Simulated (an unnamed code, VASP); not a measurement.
# Cross-check of WSe2 between VASP and the unnamed code, part 2 of 2

One calculation is typed for both programs; each brings its own data sets. How far apart do they land? Of the first pair: The structure shown is the start of the unnamed-code relaxation below; VASP solves that cell, so the two are compared at the walk's first step.

VASP 6.6.1 and the unnamed code.

So far: Set-up; the unnamed code: relaxation, PBE; VASP: single point, PBE, start cell, pair 1.

## 4. Comparison

Known differences besides the potentials themselves: the data sets hold 92 valence electrons in the unnamed code (on its default PAW (the set named soft_2) files) and 36 in VASP; the cutoff is 420 eV in the unnamed code and 520 eV in VASP. Total energies have different zeros and are not compared.

Forces (eV/Å; atoms numbered as in POSCAR):

```
atom       unnamed x, y, z          VASP x, y, z
 Se1   0.000, 0.000, 0.285   0.000, 0.000, 0.242
 Se2  0.000, 0.000, -0.172  0.000, 0.000, -0.130
 Se3   0.000, 0.000, 0.172   0.000, 0.000, 0.130
 Se4  0.000, 0.000, -0.285  0.000, 0.000, -0.242
  W5   0.000, 0.000, 0.052   0.000, 0.000, 0.052
  W6  0.000, 0.000, -0.052  0.000, 0.000, -0.052
```

The forces differ by 20 meV/Å r.m.s., which is 21.6 % of the r.m.s. force of 0.093 eV/Å (both taken over all components). Where the cell holds vacuum, a pressure given here is an average over it and none of the material.

## 5. The unnamed code: relaxation, PBE

This run makes the geometry at which the two programs are then compared.

The structure compared here is the end of the unnamed-code relaxation.

This is the run of step 2 again, met here at its other cell.

## 6. VASP: single point, PBE, cell relaxed in part, pair 2

The same cell, functional, mesh and smearing now go to VASP, with its own data sets.

INCAR

```
SYSTEM = WSe2
PREC = Accurate
ENCUT = 600
EDIFF = 1E-06
NELM = 120
ISMEAR = -1
SIGMA = 0.02
LREAL = .FALSE.
ALGO = Normal
GGA = PE
NBANDS = 24
LASPH = .TRUE.
LORBIT = 11
LWAVE = .FALSE.
LCHARG = .FALSE.
ISIF = 2
GGA_COMPAT = .FALSE.
EFERMI = MIDGAP
KPAR = 2
```

POSCAR

```
WSe2
1.0
    3.3204675676      0.0000000000      0.0000000000
   -1.6602337838      2.8756092660      0.0000000000
    0.0000000000      0.0000000000     25.8312600000
Se W
4 2
Direct
    0.3333333333      0.6666666667      0.7121992845
    0.3333333333      0.6666666667      0.5822577305
    0.6666666667      0.3333333333      0.4177422695
    0.6666666667      0.3333333333      0.2878007155
    0.6666666667      0.3333333333      0.6472322527
    0.3333333333      0.6666666667      0.3527677473
```

KPOINTS

```
Automatic mesh
0
Gamma
12 12 1
0 0 0
```

PAW data sets: Se and W (PBE family, release 64).

Started as:

```console
mpirun -np 2 vasp_std
```

Numbers of over 12 decimals in the logs are rounded to 6 here.

Log:

```text
[... set-up lines as in an earlier step ...]
 entering main loop
       N       E                     dE             d eps       ncg     rms          rms(c)
DAV:   1     0.254331741942E+03    0.25433E+03   -0.14772E+04   912   0.134E+03
DAV:   2    -0.179410525190E+02   -0.27227E+03   -0.26406E+03  1408   0.243E+02
DAV:   3    -0.448061080147E+02   -0.26865E+02   -0.26681E+02  1200   0.801E+01
DAV:   4    -0.454994212021E+02   -0.69331E+00   -0.69008E+00  1280   0.147E+01
[...]
DAV:  20    -0.433590801442E+02   -0.11845E-04   -0.57334E-07   752   0.207E-03    0.138E-03
DAV:  21    -0.433590902310E+02   -0.10087E-04   -0.98666E-07   824   0.267E-03    0.617E-04
DAV:  22    -0.433590911762E+02   -0.94520E-06   -0.75040E-08   664   0.131E-03
   1 F= -.43359091E+02 E0= -.43359091E+02  d E =-.132799E-17
```

Hardware: 2 MPI ranks of Intel Xeon Platinum 8488C (Sapphire Rapids), shared host.

OUTCAR, selected parts (step 6):

```text
  Total       -0.3401792     -0.3401792     -0.3459366     -0.0000000      0.0000000      0.0000000
  in kB       -2.2097525     -2.2097525     -2.2471516     -0.0000000      0.0000000      0.0000000
  external PRESSURE =      -2.2222189 kB  Pullay stress =       0.0000000 kB

 POSITION                                       TOTAL-FORCE (eV/Angst)
 -----------------------------------------------------------------------------------
     -0.00000      1.91707     18.39700         0.000000      0.000000     -0.050724
     -0.00000      1.91707     15.04045         0.000000     -0.000000      0.050683
      1.66023      0.95854     10.79081        -0.000000      0.000000     -0.050683
      1.66023      0.95854      7.43426         0.000000      0.000000      0.050724
      1.66023      0.95854     16.71882        -0.000000      0.000000      0.000594
     -0.00000      1.91707      9.11244         0.000000      0.000000     -0.000594
 -----------------------------------------------------------------------------------
    total drift:                                0.000000     -0.000000      0.000000

  FREE ENERGIE OF THE ION-ELECTRON SYSTEM (eV)
  ---------------------------------------------------
  free  energy   TOTEN  =       -43.3590911762 eV

  energy  without entropy=      -43.3590911762  energy(sigma->0) =      -43.35909118

[... 1 part as in an earlier step ...]

[... 2 further parts left out ...]
[key lines of the parts left out:]
E-fermi :   0.6548
```

## 7. Side by side

What differs besides the data sets and the points named for the pairs above, as far as they apply: the data sets hold 92 valence electrons in the unnamed code (on its default PAW (the set named soft_2) files) and 36 in VASP; the cutoff is 420 eV in the unnamed code and 600 eV in VASP; the unnamed code's pressure holds a Pulay correction, VASP's none. Total energies have different zeros and are not compared.

Both answers:

```
              quantity  unnamed  VASP  difference
        pressure (GPa)    0.00  -0.22       +0.22
gap on the k mesh (eV)   1.539  1.526      +0.013
```

Forces (eV/Å; atoms numbered as in POSCAR):

```
atom      unnamed x, y, z          VASP x, y, z
 Se1  0.000, 0.000, 0.000  0.000, 0.000, -0.051
 Se2  0.000, 0.000, 0.000   0.000, 0.000, 0.051
 Se3  0.000, 0.000, 0.000  0.000, 0.000, -0.051
 Se4  0.000, 0.000, 0.000   0.000, 0.000, 0.051
  W5  0.000, 0.000, 0.000   0.000, 0.000, 0.001
  W6  0.000, 0.000, 0.000  0.000, 0.000, -0.001
```

The forces differ by 24 meV/Å r.m.s., where the r.m.s. force is 0.000 eV/Å in the unnamed code and 0.024 eV/Å in VASP: the atoms lie near their places of rest in the unnamed code, so a percentage would say little (all taken over all components). A gap on the mesh is an upper bound, since the band edges may lie between its points; neither run holds spin-orbit coupling, which can move the band edges of a compound of W. Where the cell holds vacuum, a pressure given here is an average over it and none of the material.

## 8. Summary of results

```yaml
r_m_s_force_difference_single_point_pbe_start_cell_pair_1: 20 meV/Å
r_m_s_force_difference_single_point_pbe_cell_relaxed_in_part_pair_2: 24 meV/Å
```

The r.m.s. force difference is 24 meV/Å (single point, PBE, cell relaxed in part, pair 2), beyond the 12 meV/Å picked in this series as the mark of a large difference. The data sets hold unlike numbers of valence electrons (92 in the unnamed code and 36 in VASP), so part of the differences may come from the potentials. What causes the difference of the single point, PBE, start cell, pair 1 pair stays open here. What causes the difference of the single point, PBE, cell relaxed in part, pair 2 pair stays open here. How closely two codes agree says nothing of how well the functional describes the real material.

[Lines on the potential files, build, host, timing and source positions are cut from VASP's logs without a mark.]

[Logs are printed without paths, hosts, clocks, repeated set-up lines and the standing remarks that a program may print on its own settings, such as how far it seeks lower states.]

[Hosts, paths, dates, database ids (printed as entryN), source tags and the programs' standing remarks are cut or masked in the printed files.]

[VASP runs that did not converge can be left out without a line of their own.]
